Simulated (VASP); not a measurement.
# PmHf (P-6m2) in VASP: equation of state, part 2 of 2

VASP 6.6.1. The steps go on from the part before.

**3. Equation of state, PBE, collinear spin, ferromagnetic start, 26.29 Å³/atom (volume scaled by 0.96)**

Input file INCAR:

```
ALGO = Normal ; EDIFF = 1E-7
ENCUT = 520 ; GGA = PE
ISIF = 2 ; ISMEAR = -1
ISPIN = 2 ; LASPH = True
LCHARG = False ; LMAXMIX = 6
LORBIT = 11 ; LREAL = False
LWAVE = False ; MAGMOM = 0 4
NBANDS = 24 ; NELM = 100
PREC = Accurate ; SIGMA = 0.05
```

Input file KPOINTS:

```
k-points
0
Gamma
  9 9 5
```

Input file POSCAR:

```
PmHf
1.0
    3.3290541980      0.0000000000      0.0000000000
   -1.6645270989      2.8830455060      0.0000000000
    0.0000000000      0.0000000000      5.4777125167
Hf Pm
1 1
Direct
    0.3333333333      0.6666666667      0.5000000000
    0.0000000000      0.0000000000      0.0000000000
```

Potentials or basis: VASP PAW PBE potentials, release 64 (Hf_pv, Pm).

The run is started by

```bash
$ cat potpaw_PBE.64/Hf_pv/POTCAR potpaw_PBE.64/Pm/POTCAR > POTCAR
$ mpirun -np 1 vasp_std > vasp.out
```

OUTCAR:

```text
EDIFF = 1E-7
   ENCUT = 520
   GGA = PE
   ISIF = 2
   ISMEAR = -1
   ISPIN = 2
   LASPH = True
   LORBIT = 11
   LREAL = False
   NELM = 100
   PREC = Accurate

 Found     36 irreducible k-points:

 Following reciprocal coordinates:
            Coordinates               Weight
  0.000000  0.000000  0.000000      1.000000
  0.111111  0.000000  0.000000      6.000000
  0.222222 -0.000000  0.000000      6.000000
  0.333333  0.000000  0.000000      6.000000
  0.444444 -0.000000  0.000000      6.000000
  0.111111  0.111111  0.000000      6.000000
   k-points           NKPTS =     36   k-points in BZ     NKDIM =     36   number of bands    NBANDS=     24
   number of dos      NEDOS =    301   number of ions     NIONS =      2
   total plane-waves  NPLWV =  32928
   dimension x,y,z NGX =    28 NGY =   28 NGZ =   42
   dimension x,y,z NGXF=    56 NGYF=   56 NGZF=   84
   ions per type =               1   1
   NGX,Y,Z   is equivalent  to a cutoff of  13.98, 13.98, 12.75 a.u.
   NGXF,Y,Z  is equivalent  to a cutoff of  27.97, 27.97, 25.49 a.u.
 SYSTEM =  unknown system
   PREC   = accura    normal or accurate (medium, high low for compatibility)
   ISTART =      0    job   : 0-new  1-cont  2-samecut
   ICHARG =      2    charge: 1-file 2-atom 10-const
   ISPIN  =      2    spin polarized calculation?
   LNONCOLLINEAR =      F non collinear calculations
   LSORBIT =      F    spin-orbit coupling
   LASPH  =      T    aspherical Exc in radial PAW
   ENCUT  =  520.0 eV  38.22 Ry    6.18 a.u.   6.19  6.19 10.18*2*pi/ulx,y,z
   NELM   =    100;   NELMIN=  2; NELMDL= -5     # of ELM steps
   EDIFF  = 0.1E-06   stopping-criterion for ELM
   LREAL  =      F    real-space projection
   EDIFFG = 0.1E-05   stopping-criterion for IOM
   NSW    =      0    number of steps for IOM
   IBRION =     -1    ionic relax: 0-MD 1-quasi-New 2-CG
   NFREE  =      0    steps in history (QN), initial steepest desc. (CG)
   ISIF   =      2    stress and relaxation
   ISYM   =      2    0-nonsym 1-usesym 2-fastsym
   POTIM  = 0.5000    time-step for ionic-motion
   TEBEG  =    0.0;   TEEND  =   0.0 temperature during run
   PSTRESS=    0.0 pullay stress
   NELECT =      25.0000    total number of electrons
   NUPDOWN=      -1.0000    fix difference up-down
   EMIN   =  10.00;   EMAX   =-10.00  energy-range for DOS
   EFERMI =   0.00;   METHOD = LEGACY
   ISMEAR =    -1;   SIGMA  =   0.05  broadening in eV -4-tet -1-fermi 0-gaus
   EFERMI_NEDOS =   21; number of points for ismear=-14 and -15
   IALGO  =     38    algorithm
   IMIX   =      4    mixing-type and parameters
     AMIX     =   0.40;   BMIX     =  1.00
     AMIX_MAG =   1.60;   BMIX_MAG =  1.00
  volume/ion in A,a.u.               =      26.29       177.39
  Fermi-wavevector in a.u.,A,eV,Ry     =   1.277804  2.414700 22.215368  1.632783
  Thomas-Fermi vector in A             =   2.410383
   LORBIT       =     11    0 simple, 1 ext, 2 COOP (PROOUT), +10 PAW based schemes
   GGA     = PE    functional components
   LHFCALC =     F    Hartree Fock is set to
   AEXX    =    0.0000 exact exchange contribution
   IVDW    =     0    specifies the selected vdW correction
   LEPSILON=     F    determine dielectric tensor
   LRPA    =     F    only Hartree local field effects (RPA)
 spin polarized calculation
  energy-cutoff  :      520.00
  volume of cell :       52.57
 maximum number of plane-waves:      1442
 NGX is ok and might be reduce to    28
   NGX = 13   NGY = 13   NGZ = 21

 number of electron      25.0000003 magnetization       5.0742951

 Free energy of the ion-electron system (eV)
  ---------------------------------------------------
  ext. energy  EPLUGINS =         0.00000000
  ---------------------------------------------------
  free energy    TOTEN  =       -17.26553087 eV

  energy without entropy =      -17.21637712  energy(sigma->0) =      -17.24095399

 E-fermi :   5.8849     XC(G=0): -10.8159

 val. band max:        5.8801657672   @ k =   0.3333   0.3333   0.4000
 cond. band min:       5.8856379088   @ k =   0.0000   0.0000   0.2000
 fundamental gap:      0.0054721416
 Fermi energy:         5.8849488813

 spin component 1

 k-point     1 :       0.0000    0.0000    0.0000
  band No.  band energies     occupation
      1     -32.5887      1.00000
      2     -24.9907      1.00000
      3     -24.6637      1.00000
      4     -24.6637      1.00000
      5     -12.9930      1.00000
      6     -12.1609      1.00000
[... 16 lines left out ...]
     23       8.9697      0.00000
     24       8.9697      0.00000

 k-point     2 :       0.1111    0.0000    0.0000
  band No.  band energies     occupation
      1     -32.5633      1.00000
      2     -24.9839      1.00000
      3     -24.7073      1.00000
      4     -24.6741      1.00000
      5     -12.9627      1.00000
      6     -12.3899      1.00000
[... 16 lines left out ...]
     23       8.7032      0.00000
     24       8.8311      0.00000

 k-point     3 :       0.2222   -0.0000    0.0000
  band No.  band energies     occupation
      1     -32.4982      1.00000
      2     -24.9665      1.00000
      3     -24.8161      1.00000
      4     -24.7002      1.00000
      5     -12.9308      1.00000
      6     -12.8844      1.00000
[... 16 lines left out ...]
     23       8.9461      0.00000
     24      10.0724      0.00000
[... 28 lines left out ...]
 k-point     5 :       0.4444   -0.0000    0.0000
  band No.  band energies     occupation
      1     -32.3726      1.00000
      2     -25.0149      1.00000
      3     -24.9337      1.00000
      4     -24.7489      1.00000
      5     -13.8340      1.00000
      6     -12.7311      1.00000
[... 16 lines left out ...]
     23      12.1724      0.00000
     24      12.6720      0.00000

 k-point     6 :       0.1111    0.1111    0.0000
  band No.  band energies     occupation
      1     -32.5180      1.00000
      2     -24.9718      1.00000
      3     -24.7795      1.00000
      4     -24.6962      1.00000
      5     -12.9083      1.00000
      6     -12.7521      1.00000
[... 16 lines left out ...]
     23       8.6006      0.00000
     24       9.8124      0.00000

 [... further k-points ...]

 spin component 2

 k-point     1 :       0.0000    0.0000    0.0000
  band No.  band energies     occupation
      1     -30.4804      1.00000
      2     -24.9669      1.00000
      3     -24.6658      1.00000
      4     -24.6658      1.00000
      5     -11.4995      1.00000
      6     -10.5091      1.00000
[... 16 lines left out ...]
     23       9.5194      0.00000
     24       9.5589      0.00000

 k-point     2 :       0.1111    0.0000    0.0000
  band No.  band energies     occupation
      1     -30.4525      1.00000
      2     -24.9602      1.00000
      3     -24.7094      1.00000
      4     -24.6762      1.00000
      5     -11.4654      1.00000
      6     -10.7553      1.00000
[... 16 lines left out ...]
     23       9.5462      0.00000
     24      10.1805      0.00000

 k-point     3 :       0.2222   -0.0000    0.0000
  band No.  band energies     occupation
      1     -30.3809      1.00000
      2     -24.9432      1.00000
      3     -24.8182      1.00000
      4     -24.7024      1.00000
      5     -11.3773      1.00000
      6     -11.3333      1.00000
[... 16 lines left out ...]
     23      10.0969      0.00000
     24      11.4035      0.00000
[... 28 lines left out ...]
 k-point     5 :       0.4444   -0.0000    0.0000
  band No.  band energies     occupation
      1     -30.2424      1.00000
      2     -25.0170      1.00000
      3     -24.9111      1.00000
      4     -24.7512      1.00000
      5     -12.2915      1.00000
      6     -11.2038      1.00000
[... 16 lines left out ...]
     23      12.5514      0.00000
     24      13.3520      0.00000

 k-point     6 :       0.1111    0.1111    0.0000
  band No.  band energies     occupation
      1     -30.4027      1.00000
      2     -24.9483      1.00000
      3     -24.7817      1.00000
      4     -24.6984      1.00000
      5     -11.4043      1.00000
      6     -11.1426      1.00000
[... 16 lines left out ...]
     23       9.7153      0.00000
     24      11.1195      0.00000

 [... further k-points ...]

------------------------ aborting loop because EDIFF is reached ----------------------------------------

  FORCE on cell =-STRESS in cart. coord.  units (eV):
  Direction    XX          YY          ZZ          XY          YZ          ZX
  --------------------------------------------------------------------------------------
  -------------------------------------------------------------------------------------
  Total       -0.3855480     -0.3855480      0.3385437     -0.0000000      0.0000000      0.0000000
  in kB      -11.7494468    -11.7494468     10.3170079     -0.0000000      0.0000000      0.0000000
  external PRESSURE =      -4.3939619 kB  Pullay stress =       0.0000000 kB

 VOLUME and BASIS-vectors are now :
 -----------------------------------------------------------------------------
  energy-cutoff  :      520.00
  volume of cell :       52.57
      direct lattice vectors                 reciprocal lattice vectors
     3.329054198  0.000000000  0.000000000     0.300385617  0.173427717  0.000000000
    -1.664527099  2.883045506  0.000000000     0.000000000  0.346855434  0.000000000
     0.000000000  0.000000000  5.477712517     0.000000000  0.000000000  0.182557956

 POSITION                                       TOTAL-FORCE (eV/Angst)
 -----------------------------------------------------------------------------------
     -0.00000      1.92203      2.73886         0.000000     -0.000000      0.000000
      0.00000      0.00000      0.00000        -0.000000      0.000000      0.000000
 -----------------------------------------------------------------------------------
    total drift:                                0.000000     -0.000000     -0.000000

  FREE ENERGIE OF THE ION-ELECTRON SYSTEM (eV)
  ---------------------------------------------------
  free  energy   TOTEN  =       -17.2655308657 eV

  energy  without entropy=      -17.2163771154  energy(sigma->0) =      -17.24095399

 total charge

# of ion       s       p       d       f       tot
--------------------------------------------------
    1        0.399   6.275   1.455   0.000   8.129
    2        2.055   5.486   0.641   4.322  12.504
--------------------------------------------------
tot          2.454  11.761   2.097   4.322  20.634

 magnetization (x)

# of ion       s       p       d       f       tot
--------------------------------------------------
    1       -0.002   0.039   0.007   0.000   0.043
    2        0.000   0.032   0.190   4.262   4.485
--------------------------------------------------
tot         -0.002   0.071   0.197   4.262   4.528
```

OSZICAR:

```text
N       E                     dE             d eps       ncg     rms          rms(c)
DAV:   1     0.173110855350E+03    0.17311E+03   -0.11067E+04  3664   0.148E+03
DAV:   2     0.399232213139E+01   -0.16912E+03   -0.15503E+03  4024   0.286E+02
DAV:   3    -0.161503344178E+02   -0.20143E+02   -0.18799E+02  4488   0.881E+01
[... 21 lines left out ...]
DAV:  25    -0.172655309801E+02    0.62056E-06   -0.49092E-07  4544   0.797E-03    0.199E-02
DAV:  26    -0.172655305073E+02    0.47275E-06   -0.56356E-07  3928   0.896E-03    0.174E-03
DAV:  27    -0.172655307201E+02   -0.21279E-06   -0.45766E-08  1912   0.234E-03    0.356E-03
DAV:  28    -0.172655308761E+02   -0.15601E-06   -0.30289E-08  1824   0.232E-03    0.715E-04
DAV:  29    -0.172655308657E+02    0.10436E-07   -0.12887E-08  1816   0.119E-03
   1 F= -.17265531E+02 E0= -.17240954E+02  d E =-.491538E-01  mag=     5.0743
```

It took 88 s on 1 thread of Intel Xeon 6975P-C (Granite Rapids), shared host; peak memory 0.26 GiB.

Results:

```yaml
Free_energy: -17.2655 eV
Pressure: -0.4 GPa
Band_gap_on_the_k_mesh: none (metal or under the smearing width)
Net_moment: 5.07 μB per cell
Site_moments: Hf +0.04; Pm +4.49 μB
Valence_electrons_inside_the_program's_atomic_spheres: Hf 8.13; Pm 12.50
```

Caveat: the magnetic or orbital state may not be the lowest; without U or exact exchange the f levels are misplaced, which can close gaps and shift moments and volumes.

**4. Equation of state, PBE, collinear spin, ferromagnetic start, 26.83 Å³/atom (volume scaled by 0.98)**

Input file INCAR:

```
  PREC = Accurate
  ENCUT = 520
  EDIFF = 1E-7
  ISMEAR = -1
  SIGMA = 0.05
  LREAL = False
  LASPH = True
  NELM = 120
  ALGO = Normal
  ISIF = 2
  LWAVE = False
  LCHARG = False
  ISPIN = 2
  MAGMOM = 0 4
  LORBIT = 11
  LMAXMIX = 6
  GGA = PE
  NBANDS = 24
```

Input file KPOINTS:

```
regular mesh
0
Gamma
  9 9 5
```

Input file POSCAR:

```
PmHf
1.0
    3.3520139180      0.0000000000      0.0000000000
   -1.6760069589      2.9029292068      0.0000000000
    0.0000000000      0.0000000000      5.5154910382
Hf Pm
1 1
Direct
    0.3333333333      0.6666666667      0.5000000000
    0.0000000000      0.0000000000      0.0000000000
```

The run is started by

```bash
$ cat potpaw_PBE.64/Hf_pv/POTCAR potpaw_PBE.64/Pm/POTCAR > POTCAR
$ mpirun -np 1 vasp_std > vasp.out
```

Wall time 85 s (1 thread of Intel Xeon 6975P-C (Granite Rapids), shared host); peak memory 0.26 GiB.

The run converged. Its results:

```yaml
Free_energy: -17.2590 eV
Pressure: -1.4 GPa
Band_gap_on_the_k_mesh: none (metal or under the smearing width)
Net_moment: 5.10 μB per cell
Site_moments: Hf +0.05; Pm +4.49 μB
Valence_electrons_inside_the_program's_atomic_spheres: Hf 8.10; Pm 12.49
```

Caveat: the magnetic or orbital state may not be the lowest; without U or exact exchange the f levels are misplaced, which can close gaps and shift moments and volumes.

**5. Equation of state, PBE, collinear spin, ferromagnetic start, 27.93 Å³/atom (volume scaled by 1.02)**

Input file INCAR:

```
ALGO = Normal
EDIFF = 1E-7
ENCUT = 520
GGA = PE
ISIF = 2
ISMEAR = -1
ISPIN = 2
LASPH = True
LCHARG = False
LMAXMIX = 6
LORBIT = 11
LREAL = False
LWAVE = False
MAGMOM = 0 4
NBANDS = 24
NELM = 100
PREC = Accurate
SIGMA = 0.05
```

Input file KPOINTS:

```
k-points
0
Gamma
  9 9 5
```

Input file POSCAR:

```
PmHf
1.0
    3.3970127629      0.0000000000      0.0000000000
   -1.6985063814      2.9418993496      0.0000000000
    0.0000000000      0.0000000000      5.5895333101
Hf Pm
1 1
Direct
    0.3333333333      0.6666666667      0.5000000000
    0.0000000000      0.0000000000      0.0000000000
```

The run is started by

```bash
$ cat potpaw_PBE.64/Hf_pv/POTCAR potpaw_PBE.64/Pm/POTCAR > POTCAR
$ mpirun -np 1 vasp_std > vasp.out
```

It took 96 s on 1 thread of Intel Xeon 6975P-C (Granite Rapids), shared host; peak memory 0.26 GiB.

It converged, with:

```yaml
Free_energy: -17.2263 eV
Pressure: -3.3 GPa
Band_gap_on_the_k_mesh: none (metal or under the smearing width)
Net_moment: 5.15 μB per cell
Site_moments: Hf +0.06; Pm +4.50 μB
Valence_electrons_inside_the_program's_atomic_spheres: Hf 8.05; Pm 12.46
```

Caveat: the magnetic or orbital state may not be the lowest; without U or exact exchange the f levels are misplaced, which can close gaps and shift moments and volumes.

**6. Equation of state, PBE, collinear spin, ferromagnetic start, 28.48 Å³/atom (volume scaled by 1.04)**

Input file INCAR:

```
PREC     = Accurate       # precision mode
ENCUT    = 520            # plane-wave cutoff, eV
EDIFF    = 1E-7           # SCF threshold, eV
ISMEAR   = -1             # smearing method
SIGMA    = 0.05           # smearing width, eV
LREAL    = False          # projectors in reciprocal space
LASPH    = True           # aspherical terms in the spheres
NELM     = 120            # most SCF steps
ALGO     = Normal         # electronic algorithm
ISIF     = 2              # what is computed and relaxed
LWAVE    = False          # write WAVECAR
LCHARG   = False          # write CHGCAR
ISPIN    = 2              # spin polarisation
MAGMOM   = 0 4            # initial moments
LORBIT   = 11             # projections on sites
LMAXMIX  = 6              # l up to which the mixer works
GGA      = PE             # functional
NBANDS   = 24             # bands
```

Input file KPOINTS:

```
Automatic mesh
0
Gamma
  9 9 5
```

Input file POSCAR:

```
PmHf
1.0
    3.4190719054      0.0000000000      0.0000000000
   -1.7095359527      2.9610031275      0.0000000000
    0.0000000000      0.0000000000      5.6258299980
Hf Pm
1 1
Direct
    0.3333333333      0.6666666667      0.5000000000
    0.0000000000      0.0000000000      0.0000000000
```

Potentials or basis: VASP PAW PBE potentials, release 64 (Hf_pv, Pm).

The run is started by

```bash
$ cat potpaw_PBE.64/Hf_pv/POTCAR potpaw_PBE.64/Pm/POTCAR > POTCAR
$ mpirun -np 1 vasp_std > vasp.out
```

It took 4.6 min on 1 thread of Intel Xeon 6975P-C (Granite Rapids), shared host; peak memory 0.27 GiB.

Results (log left out):

```yaml
Free_energy: -17.2013 eV
Pressure: -4.1 GPa
Band_gap_on_the_k_mesh: none (metal or under the smearing width)
Net_moment: 5.17 μB per cell
Site_moments: Hf +0.06; Pm +4.50 μB
Valence_electrons_inside_the_program's_atomic_spheres: Hf 8.03; Pm 12.45
```

Caveat: the magnetic or orbital state may not be the lowest; without U or exact exchange the f levels are misplaced, which can close gaps and shift moments and volumes.

**7. Equation of state, PBE, collinear spin, ferromagnetic start**

Potentials or basis: VASP PAW PBE potentials, release 64 (Hf_pv, Pm).

No new run: the results of the series are fitted here.

What came out:

```
Equilibrium volume                        : 26.08 Å³/atom
Bulk modulus at fixed shape and positions : 54 GPa
Pressure derivative of the bulk modulus   : 3.8
```

Energy against volume, from the lowest point:
```csv
volume (Å³/atom),energy (meV/atom)
25.739,0.53
26.287,0.00
26.835,3.24
27.382,9.88
27.930,19.60
28.478,32.09
```

Caveat: the magnetic or orbital state may not be the lowest; the cell was scaled at fixed shape and fractional positions, which overstates the stiffness of a crystal with free parameters, most of all of layers and chains; without U or exact exchange the f levels are misplaced, which can close gaps and shift moments and volumes. The state reached can hang on the start; a lower one may exist.
